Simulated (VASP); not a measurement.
# WCl5 (R32) in VASP: single point with PBE

Aim: the single point of WCl5 with PBE.

Program: VASP 6.6.1. These are calculated values, not measurements. Logs are shortened: lines on timing, memory, paths and dates and some standing lists are left out, and cuts for length are marked.

### Step 1. The cell of the first run

Symmetry: R32, No. 155, trigonal system. Conventional cell: a = 5.155 Å, b = 5.155 Å, c = 14.477 Å, α = 90.00°, β = 90.00°, γ = 120.00°. Within 3.7 Å of W (site symmetry 32) lie 12 Cl at 2.83 to 3.00 Å. Cl (site symmetry 2) has 10 Cl at 2.58 to 3.27 Å and 2 W at 2.83 Å within 3.4 Å. Within 4.1 Å of Cl (site symmetry 3) lie 3 W at 3.00 Å and 13 Cl at 3.08 to 4.02 Å.

The cell was generated, and may not be a known phase.

### Step 2. Single point, PBE

File INCAR:

```
ALGO = Normal ; EDIFF = 1E-6
ENCUT = 500 ; GGA = PE
GGA_COMPAT = False ; ISIF = 2
ISMEAR = 0 ; LASPH = True
LCHARG = False ; LREAL = False
LWAVE = False ; NBANDS = 34
NELM = 120 ; PREC = Accurate
SIGMA = 0.15
```

File KPOINTS:

```
k-points
0
Gamma
  3 3 3
```

File POSCAR:

```
WCl5
1.0
    2.5774497915      1.4880913325      4.8255351767
   -2.5774497915      1.4880913325      4.8255351767
    0.0000000000     -2.9761826604      4.8255351780
W Cl
1 5
Direct
    0.0000000000      0.0000000000      0.0000000000
   -0.0010150847      0.5000000000      1.0010150847
    0.5000000000      1.0010150847     -0.0010150847
    1.0010150847     -0.0010150847      0.5000000000
    0.3611797983      0.3611797983      0.3611797983
    0.6388202017      0.6388202017      0.6388202017
```

Potentials or basis: VASP PAW PBE potentials, release 64 (W_sv, Cl).

Command:

```console
cat potpaw_PBE.64/W_sv/POTCAR potpaw_PBE.64/Cl/POTCAR > POTCAR
mpirun -np 1 vasp_std > vasp.out
```

OUTCAR:

```text
EDIFF = 1E-6
   ENCUT = 500
   GGA = PE
   ISIF = 2
   ISMEAR = 0
   LASPH = True
   LREAL = False
   NELM = 120
   PREC = Accurate

 ion  position               nearest neighbor table
   1  0.000  0.000  0.000-   4 2.83   4 2.83   2 2.83   3 2.83   2 2.83   3 2.83   6 3.00   5 3.00
                             6 3.00   5 3.00   6 3.00   5 3.00
   2  0.999  0.500  0.001-   3 2.58   3 2.58   4 2.58   4 2.58   1 2.83   1 2.83
   3  0.500  0.001  0.999-   2 2.58   2 2.58   4 2.58   4 2.58   1 2.83   1 2.83
   4  0.001  0.999  0.500-   2 2.58   3 2.58   3 2.58   2 2.58   1 2.83   1 2.83
   5  0.361  0.361  0.361-   1 3.00   1 3.00   1 3.00
   6  0.639  0.639  0.639-   1 3.00   1 3.00   1 3.00

  LATTYP: Found a trigonal (rhomboedric) cell.
 ALAT       =     5.6695196431
 COS(alpha) =     0.5866500446

  Lattice vectors:

 A1 = (   2.5774497915,   1.4880913325,   4.8255351767)
 A2 = (  -2.5774497915,   1.4880913325,   4.8255351767)
 A3 = (   0.0000000000,  -2.9761826604,   4.8255351780)

Analysis of symmetry for initial positions (statically):
=====================================================================
 Subroutine PRICEL returns:
 Original cell was already a primitive cell.

 Routine SETGRP: Setting up the symmetry group for a
 trigonal (rhombohedral) supercell.

 Subroutine GETGRP returns: Found  6 space group operations
 (whereof  6 operations were pure point group operations)
 out of a pool of 12 trial point group operations.

The static configuration has the point symmetry D_3 .

Analysis of symmetry for dynamics (positions and initial velocities):
=====================================================================
 Subroutine PRICEL returns:
 Original cell was already a primitive cell.

 Routine SETGRP: Setting up the symmetry group for a
 trigonal (rhombohedral) supercell.

 Subroutine GETGRP returns: Found  6 space group operations
 (whereof  6 operations were pure point group operations)
 out of a pool of 12 trial point group operations.

The dynamic configuration has the point symmetry D_3 .

 Subroutine INISYM returns: Found  6 space group operations
 (whereof  6 operations are pure point group operations),
 and found     1 'primitive' translations

----------------------------------------------------------------------------------------

                                     Primitive cell

  volume of cell :     111.0495

  direct lattice vectors                    reciprocal lattice vectors
     2.577449791  1.488091333  4.825535177     0.193990200  0.112000294  0.069076967
    -2.577449791  1.488091333  4.825535177    -0.193990200  0.112000294  0.069076967
     0.000000000 -2.976182660  4.825535178     0.000000000 -0.224000588  0.069076967

  length of vectors
     5.669519643  5.669519643  5.669519643     0.234409665  0.234409665  0.234409665

  position of ions in fractional coordinates (direct lattice)
     0.000000000  0.000000000  0.000000000
     0.998984915  0.500000000  0.001015085
     0.500000000  0.001015085  0.998984915
     0.001015085  0.998984915  0.500000000
     0.361179798  0.361179798  0.361179798
     0.638820202  0.638820202  0.638820202

  ion indices of the primitive-cell ions
   primitive index   ion index
                 1           1
                 2           2
                 3           3
                 4           4
                 5           5
                 6           6

----------------------------------------------------------------------------------------

 KPOINTS: k-points

Automatic generation of k-mesh.
 Grid dimensions read from file:
 generate k-points for:    3    3    3

 Generating k-lattice:

  Cartesian coordinates                     Fractional coordinates (reciprocal lattice)
     0.064663400  0.037333431  0.023025656     0.333333333  0.000000000  0.000000000
    -0.064663400  0.037333431  0.023025656     0.000000000  0.333333333  0.000000000
     0.000000000 -0.074666863  0.023025656     0.000000000  0.000000000  0.333333333

  Length of vectors
     0.078136555  0.078136555  0.078136555

  Shift w.r.t. Gamma in fractional coordinates (k-lattice)
     0.000000000  0.000000000  0.000000000

 Subroutine IBZKPT returns following result:
 ===========================================

 Found      6 irreducible k-points:

 Following reciprocal coordinates:
            Coordinates               Weight
  0.000000  0.000000  0.000000      1.000000
  0.333333 -0.000000  0.000000      6.000000
  0.333333  0.333333  0.000000      6.000000
 -0.333333  0.333333  0.000000      6.000000
  0.333333  0.333333  0.333333      2.000000
 -0.333333  0.333333  0.333333      6.000000
   k-points           NKPTS =      6   k-points in BZ     NKDIM =      6   number of bands    NBANDS=     34
   number of dos      NEDOS =    301   number of ions     NIONS =      6
   total plane-waves  NPLWV =  74088
   dimension x,y,z NGX =    42 NGY =   42 NGZ =   42
   dimension x,y,z NGXF=    84 NGYF=   84 NGZF=   84
   ions per type =               1   5
   NGX,Y,Z   is equivalent  to a cutoff of  12.32, 12.32, 12.32 a.u.
   NGXF,Y,Z  is equivalent  to a cutoff of  24.63, 24.63, 24.63 a.u.
 SYSTEM =  unknown system
   PREC   = accura    normal or accurate (medium, high low for compatibility)
   ISTART =      0    job   : 0-new  1-cont  2-samecut
   ICHARG =      2    charge: 1-file 2-atom 10-const
   ISPIN  =      1    spin polarized calculation?
   LNONCOLLINEAR =      F non collinear calculations
   LSORBIT =      F    spin-orbit coupling
   LASPH  =      T    aspherical Exc in radial PAW
   ENCUT  =  500.0 eV  36.75 Ry    6.06 a.u.  10.34 10.34 10.34*2*pi/ulx,y,z
   NELM   =    120;   NELMIN=  2; NELMDL= -5     # of ELM steps
   EDIFF  = 0.1E-05   stopping-criterion for ELM
   LREAL  =      F    real-space projection
   EDIFFG = 0.1E-04   stopping-criterion for IOM
   NSW    =      0    number of steps for IOM
   IBRION =     -1    ionic relax: 0-MD 1-quasi-New 2-CG
   NFREE  =      0    steps in history (QN), initial steepest desc. (CG)
   ISIF   =      2    stress and relaxation
   ISYM   =      2    0-nonsym 1-usesym 2-fastsym
   POTIM  = 0.5000    time-step for ionic-motion
   TEBEG  =    0.0;   TEEND  =   0.0 temperature during run
   PSTRESS=    0.0 pullay stress
   NELECT =      49.0000    total number of electrons
   NUPDOWN=      -1.0000    fix difference up-down
   EMIN   =  10.00;   EMAX   =-10.00  energy-range for DOS
   EFERMI =   0.00;   METHOD = LEGACY
   ISMEAR =     0;   SIGMA  =   0.15  broadening in eV -4-tet -1-fermi 0-gaus
   EFERMI_NEDOS =   21; number of points for ismear=-14 and -15
   IALGO  =     38    algorithm
   IMIX   =      4    mixing-type and parameters
     AMIX     =   0.40;   BMIX     =  1.00
     AMIX_MAG =   1.60;   BMIX_MAG =  1.00
  volume/ion in A,a.u.               =      18.51       124.90
  Fermi-wavevector in a.u.,A,eV,Ry     =   1.246335  2.355231 21.134612  1.553350
  Thomas-Fermi vector in A             =   2.380517
   LORBIT       =      0    0 simple, 1 ext, 2 COOP (PROOUT), +10 PAW based schemes
   GGA     = PE    functional components
   LHFCALC =     F    Hartree Fock is set to
   AEXX    =    0.0000 exact exchange contribution
   IVDW    =     0    specifies the selected vdW correction
   LEPSILON=     F    determine dielectric tensor
   LRPA    =     F    only Hartree local field effects (RPA)
 non-spin polarized calculation
 Gauss-broadening in eV      SIGMA  =   0.15
  energy-cutoff  :      500.00
  volume of cell :      111.05
 maximum number of plane-waves:      2818
 NGX is ok and might be reduce to    42
   NGX = 21   NGY = 21   NGZ = 21

 number of electron      49.0000001 magnetization

 Free energy of the ion-electron system (eV)
  ---------------------------------------------------
  ext. energy  EPLUGINS =         0.00000000
  ---------------------------------------------------
  free energy    TOTEN  =       -17.89219485 eV

  energy without entropy =      -17.84210002  energy(sigma->0) =      -17.86714743

 E-fermi :   5.7764     XC(G=0): -10.5916

 val. band max:        5.7712052525   @ k =  -0.3333   0.3333   0.0000
 cond. band min:       5.9148972757   @ k =  -0.3333   0.3333   0.3333
 fundamental gap:      0.1436920231
 Fermi energy:         5.7764299909

 k-point     1 :       0.0000    0.0000    0.0000
  band No.  band energies     occupation
      1     -69.6625      2.00000
      2     -33.8099      2.00000
      3     -33.8099      2.00000
      4     -33.5992      2.00000
      5     -12.3179      2.00000
      6      -9.6297      2.00000
[... 26 lines left out ...]
     33      13.8972      0.00000
     34      14.6357      0.00000

 k-point     2 :       0.3333   -0.0000    0.0000
  band No.  band energies     occupation
      1     -69.6625      2.00000
      2     -33.8104      2.00000
      3     -33.8100      2.00000
      4     -33.5994      2.00000
      5     -11.7998      2.00000
      6     -10.1658      2.00000
[... 26 lines left out ...]
     33      13.8476      0.00000
     34      14.6585      0.00000

 k-point     3 :       0.3333    0.3333    0.0000
  band No.  band energies     occupation
      1     -69.6625      2.00000
      2     -33.8104      2.00000
      3     -33.8101      2.00000
      4     -33.5996      2.00000
      5     -11.7393      2.00000
      6     -10.0827      2.00000
[... 26 lines left out ...]
     33      13.2949      0.00000
     34      14.3550      0.00000

 k-point     4 :      -0.3333    0.3333    0.0000
  band No.  band energies     occupation
      1     -69.6625      2.00000
      2     -33.8104      2.00000
      3     -33.8104      2.00000
      4     -33.5995      2.00000
      5     -11.0196      2.00000
      6     -10.9458      2.00000
[... 26 lines left out ...]
     33      14.0581      0.00000
     34      14.8617      0.00000

 k-point     5 :       0.3333    0.3333    0.3333
  band No.  band energies     occupation
      1     -69.6625      2.00000
      2     -33.8099      2.00000
      3     -33.8099      2.00000
      4     -33.5998      2.00000
      5     -12.1464      2.00000
      6      -9.8489      2.00000
[... 26 lines left out ...]
     33      12.6678      0.00000
     34      13.0438      0.00000

 k-point     6 :      -0.3333    0.3333    0.3333
  band No.  band energies     occupation
      1     -69.6625      2.00000
      2     -33.8105      2.00000
      3     -33.8101      2.00000
      4     -33.5998      2.00000
      5     -11.6369      2.00000
      6     -10.1691      2.00000
[... 26 lines left out ...]
     33      12.9505      0.00000
     34      13.2840      0.00000

------------------------ aborting loop because EDIFF is reached ----------------------------------------

  FORCE on cell =-STRESS in cart. coord.  units (eV):
  Direction    XX          YY          ZZ          XY          YZ          ZX
  --------------------------------------------------------------------------------------
  -------------------------------------------------------------------------------------
  Total       -0.1385217     -0.1385217     -0.0553442     -0.0000000      0.0000000     -0.0000000
  in kB       -1.9985353     -1.9985353     -0.7984842     -0.0000000      0.0000000     -0.0000000
  external PRESSURE =      -1.5985183 kB  Pullay stress =       0.0000000 kB

 VOLUME and BASIS-vectors are now :
 -----------------------------------------------------------------------------
  energy-cutoff  :      500.00
  volume of cell :      111.05
      direct lattice vectors                 reciprocal lattice vectors
     2.577449791  1.488091333  4.825535177     0.193990200  0.112000294  0.069076967
    -2.577449791  1.488091333  4.825535177    -0.193990200  0.112000294  0.069076967
     0.000000000 -2.976182660  4.825535178     0.000000000 -0.224000588  0.069076967

 POSITION                                       TOTAL-FORCE (eV/Angst)
 -----------------------------------------------------------------------------------
      0.00000      0.00000      0.00000        -0.000000     -0.000000      0.000000
      1.28611      2.22761      7.23830         0.003825      0.006625     -0.000000
      1.28611     -2.22761      7.23830         0.003825     -0.006625      0.000000
     -2.57222      0.00000      7.23830        -0.007650     -0.000000     -0.000000
      0.00000      0.00000      5.22866        -0.000000      0.000000      0.004333
      0.00000      0.00000      9.24795        -0.000000     -0.000000     -0.004333
 -----------------------------------------------------------------------------------
    total drift:                                0.000000      0.000000     -0.000000

  FREE ENERGIE OF THE ION-ELECTRON SYSTEM (eV)
  ---------------------------------------------------
  free  energy   TOTEN  =       -17.8921948470 eV

  energy  without entropy=      -17.8421000230  energy(sigma->0) =      -17.86714743
```

Run time: 36 s. Hardware: 1 thread of Intel Xeon 8481C, shared host; peak memory 0.25 GiB.

Results:

```
Free energy            : -17.8922 eV
Pressure               : -0.2 GPa
Largest force          : 0.008 eV/Å
Band gap on the k mesh : zero (an odd number of electrons rules out a gap without spin polarisation)
```

Forces in eV/Å, atoms in the order of the input:
```
W    0.000  0.000  0.000
Cl   0.004  0.007  0.000
Cl   0.004 -0.007  0.000
Cl  -0.008  0.000  0.000
Cl   0.000  0.000  0.004
Cl   0.000  0.000 -0.004
```

Levels at points of the mesh, in eV from the Fermi level:
```
           k point  band 22  band 23  band 24  band 25  band 26  band 27
(0.00, 0.00, 0.00)    -0.61    -0.49    -0.49    -0.27     0.28     0.60
```

Caveat: the k points lie up to 0.49 Å⁻¹ apart, too coarse for converged energies and pressures of a metal; spin-orbit coupling is left out, which moves the levels of the heavy elements; an odd number of electrons without spin polarisation forces a metal; a magnetic or distorted state may lie lower.

The gap in the log of VASP goes by the Fermi energy; the results here count the filled bands.